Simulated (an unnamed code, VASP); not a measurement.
# Cross-check of CePd3 between VASP and the unnamed code, part 3 of 3

One calculation is typed for both programs; each brings its own data sets and cutoff. How far apart do they land? The cell is taken from a series of VASP runs on this material, whose earlier steps may have relaxed, scaled or displaced it; both programs get it as it stands.

VASP 6.6.1 and the unnamed code.

So far. Step 4 (Side by side): The walks stopped with 0.00 GPa left in the unnamed code and -0.02 GPa in VASP; each walk ends within a tolerance, so the volume difference is uncertain by about these residues over the bulk modulus, most in soft cells.

In doubt: a part-filled 4f shell, where there is one, can sit in one of many states, so energies may not be the lowest and differences between runs may mislead; derivatives with an open 4f shell can jump between states, which bears on forces and vibrations.

## (5) VASP: relaxation of cell and atoms, r2SCAN with rVV10

Level of this step: r2SCAN with rVV10, spin-polarised from a ferromagnetic start (one magnetic atom a cell); plane waves and PAW (Ce, Pd) (VASP).

The relaxed volume is the usual yardstick between codes: its relative difference is about their pressure difference at one cell divided by the bulk modulus. The cell compared in this pair holds 69.77 Å³, against 73.02 Å³ for the pair before.

Contents of INCAR:

```
SYSTEM = CePd3
PREC = Accurate
ENCUT = 450
EDIFF = 1E-06
NELM = 150
ISMEAR = 1
SIGMA = 0.15
LREAL = .FALSE.
ALGO = Normal
METAGGA = R2SCAN
LUSE_VDW = .TRUE.
IVDW_NL = 2
BPARAM = 11.95
CPARAM = 0.0093
LASPH = .TRUE.
NBANDS = 29
ISPIN = 2
MAGMOM = 1 0 0 0
LMAXMIX = 6
AMIX = 0.2
BMIX = 1E-04
AMIX_MAG = 0.8
BMIX_MAG = 1E-04
LORBIT = 11
LWAVE = .FALSE.
LCHARG = .FALSE.
KPAR = 4
IBRION = 2
NSW = 50
ISIF = 3
EDIFFG = -0.004
```

Contents of POSCAR:

```
CePd3
1.0
    4.1166885499      0.0000000000      0.0000000000
    0.0000000000      4.1166885499      0.0000000000
    0.0000000000      0.0000000000      4.1166885499
Ce Pd
1 3
Direct
    0.0000000000      0.0000000000      0.0000000000
    0.5000000000      0.5000000000      0.0000000000
    0.0000000000      0.5000000000      0.5000000000
    0.5000000000      0.0000000000      0.5000000000
```

Contents of KPOINTS:

```
Automatic mesh
0
Gamma
8 8 8
0 0 0
```

PAW data sets: Ce and Pd (PBE family, release 64).

On the command line:

```
$ mpirun -np 4 vasp_std
```

Numbers of over 12 decimals in the logs are rounded to 6 here.

The program printed:

```text
[banner, memory and clock lines left out]
running    4 mpi-ranks, on    1 nodes
[...]
|                                                                             |
|               ----> ADVICE to this user running VASP <----                  |
|                                                                             |
|     You have switched on vdW-DFT.                                           |
|     This routine was written and supplied by Jiri Klimes. We recommend      |
|     that you carefully read and cite the following publications:            |
|       J. Klimes, D.R. Bowler, A. Michelides                                 |
|          J. Phys.: Cond Matt. 22 022201 (2010)                              |
|       J. Klimes, D.R. Bowler, A. Michelides                                 |
|          Phys. Rev. B. 83, 195131 (2011)                                    |
|     and references therein.                                                 |
|                                                                             |

[...]
Total rVV10 correction in eV:      1.0555030    56.3108956
Total rVV10 correction in eV:      1.0555030    56.3108956
Total rVV10 correction in eV:      1.0555030    56.3108956
Total rVV10 correction in eV:      1.0555030    56.3108956
DAV:   4    -0.101926695563E+03    0.11228E-04   -0.22591E-05  5787   0.504E-02    0.895E-03
Total rVV10 correction in eV:      1.0554947    56.3108956
Total rVV10 correction in eV:      1.0554947    56.3108956
Total rVV10 correction in eV:      1.0554947    56.3108956
Total rVV10 correction in eV:      1.0554947    56.3108956
DAV:   5    -0.101926694682E+03    0.88099E-06   -0.11974E-06  3121   0.668E-03
Total rVV10 correction in eV:      1.0554792    56.3108956
Total rVV10 correction in eV:      1.0554792    56.3108956
Total rVV10 correction in eV:      1.0554792    56.3108956
Total rVV10 correction in eV:      1.0554792    56.3108956
Total rVV10 correction in eV:      1.0554860    56.3108956
Total rVV10 correction in eV:      1.0554860    56.3108956
Total rVV10 correction in eV:      1.0554860    56.3108956
Total rVV10 correction in eV:      1.0554860    56.3108956
   3 F= -.10192669E+03 E0= -.10192933E+03  d E =-.113729E-04  mag=     0.2318
[...]
reached required accuracy - stopping structural energy minimisation
```

Parts of OUTCAR (step 5):

```text
  Total        0.0078729      0.0078729      0.0078729      0.0000000      0.0000000     -0.0000000
  in kB        0.1809062      0.1809062      0.1809062      0.0000000      0.0000000     -0.0000000
  external PRESSURE =       0.1809062 kB  Pullay stress =       0.0000000 kB

 POSITION                                       TOTAL-FORCE (eV/Angst)
 -----------------------------------------------------------------------------------
      0.00000      0.00000      0.00000        -0.000000     -0.000000      0.000000
      2.05795      2.05795      0.00000         0.000000     -0.000000      0.000000
     -0.00000      2.05795      2.05795         0.000000     -0.000000      0.000000
      2.05795      0.00000      2.05795        -0.000000      0.000000      0.000000
 -----------------------------------------------------------------------------------
    total drift:                                0.000000      0.000000      0.000000

  FREE ENERGIE OF THE ION-ELECTRON SYSTEM (eV)
  ---------------------------------------------------
  free  energy   TOTEN  =      -101.9266946824 eV

  energy  without entropy=     -101.9345864363  energy(sigma->0) =     -101.92932527

 magnetization (x)
# of ion       s       p       d       f       tot
--------------------------------------------------
    1        0.000  -0.003   0.007   0.270   0.275
    2       -0.001   0.000  -0.017   0.000  -0.018
    3       -0.001   0.000  -0.017   0.000  -0.018
    4       -0.001   0.000  -0.017   0.000  -0.018
--------------------------------------------------
tot         -0.003  -0.002  -0.045   0.270   0.221

[... 2 parts as in an earlier step ...]

[... 2 further parts left out ...]
[key lines of the parts left out:]
E-fermi :  10.2717
```

## (6) the unnamed code: relaxation of cell and atoms, r2SCAN with rVV10

The same cell, functional, mesh and smearing now go to the unnamed code, which takes its cutoff from its data sets.

The cell is taken from a series of VASP runs on this material, whose earlier steps may have relaxed, scaled or displaced it; both programs get it as it stands.

Contents of input.yaml:

```yaml
crystal:
  lattice:
    - [4.1166885499, 0.0, 0.0]
    - [0.0, 4.1166885499, 0.0]
    - [0.0, 0.0, 4.1166885499]
  atoms:
    - { symbol: Ce, position: [0.0, 0.0, 0.0], spin: 1.0 }
    - { symbol: Pd, position: [0.5, 0.5, 0.0] }
    - { symbol: Pd, position: [0.0, 0.5, 0.5] }
    - { symbol: Pd, position: [0.5, 0.0, 0.5] }
hamiltonian:
  xc: r2scan
  pseudopotentials: { kind: paw }
  dispersion: rvv10
magnetization:
  spin_polarized: true
kpoints:
  mp_grid: { grid: [8, 8, 8] }
scf:
  occupations: { method: methfessel_paxton, width: 0.15 }
relax:
  f_tol: 0.01
  max_steps: 60
  cell: { stress_tol: 0.05 }
output:
  forces: true
  stress: true
```

On the command line:

```
$ dft run input.yaml --threads 4 --pin off --max-ram 9216MiB --backend cpu --events-out ev --progress --plain --runs-dir out
```

The program printed:

```text
[...]
Crystal: 4 atoms, lattice volume = 69.766 Å³
Basis set: ecut = 500 eV, 1791 PW (Γ), exchange–correlation on 144×144×144 points (64 copies of the dense FFT grid, shifted against one another)
Bands: 43, of which v1, the nominal top of the filled ones, is band 33 counted from 1 (32 counted from 0)
Symmetry: 48 space group operations
[...]
P = ⅓ Tr σ = -0.0143 GPa (-0.143 kbar)
--- Relaxed structure (3 steps of the walk, 2 accepted, 1 SCFs on fresh bases) ---
[...]
cell:  # Å, volume = 69.4843 Å³
    - [4.111139, 0, 0]
    - [0, 4.111139, 0.0]
    - [0, 0.0, 4.111139]
  atoms:
    - { symbol: Ce, position: [0, 0, 0] }
    - { symbol: Pd, position: [0.5, 0.5, 0] }
    - { symbol: Pd, position: [0, 0.5, 0.5] }
    - { symbol: Pd, position: [0.5, 0, 0.5] }
[key lines of the parts left out:]
SCF converged after 7 iterations
Magnetization: -0.2361 μB (32.8820 up, 33.1180 down)
Free energy (F): -27543.122890 eV
Fermi energy:    19.399832 eV
```

Elapsed: 40 s, on 4 threads of Arm Neoverse V2, shared host; peak memory 0.78 GiB.

## (7) Differences

What differs besides the data sets and the points named for the pairs above, as far as they apply: VASP keeps PBE cores, the unnamed code makes them for the functional; the cutoff is 500 eV in the unnamed code and 450 eV in VASP. Total energies have different zeros and are not compared.

Compared:

| quantity | unnamed code | VASP | difference |
| --- | --- | --- | --- |
| volume (Å³) | 69.48 | 69.73 | -0.35 % |
| edge a after relaxation, in the typed setting (Å) | 4.111 | 4.116 | -0.12 % |
| total moment (μB) | 0.24 | 0.23 | 0.00 |
| moment on Ce1 (μB) | 0.30 | 0.28 | +0.03 |

Without spin-orbit coupling the overall direction of the spins is arbitrary; the signs of the unnamed code's moments are turned here to match VASP's. The walks stopped with -0.01 GPa left in the unnamed code and 0.02 GPa in VASP; each walk ends within a tolerance, so the volume difference is uncertain by about these residues over the bulk modulus, most in soft cells.

## (8) Summary of results

| Quantity | Value |
| --- | --- |
| difference in volume (relaxation of cell and atoms, PBE) | 0.15 % |
| difference in volume (relaxation of cell and atoms, r2SCAN with rVV10) | -0.35 % |

**Reading.** The difference in volume is -0.35 % (relaxation of cell and atoms, r2SCAN with rVV10), within the 1.2 % picked in this series as the mark of a large difference, as far as the stopping tolerances let one tell. Such differences can come from data sets, numerical settings and the points named under the comparisons, not from the functional's error against experiment.

[Lines on the potential files, build, host, timing and source positions are cut from VASP's logs without a mark.]

[Logs are printed without paths, hosts, clocks, repeated set-up lines and the standing remarks that a program may print on its own settings, such as how far it seeks lower states.]

[Hosts, paths, dates, database ids (printed as entryN), source tags and the programs' standing remarks are cut or masked in the printed files.]
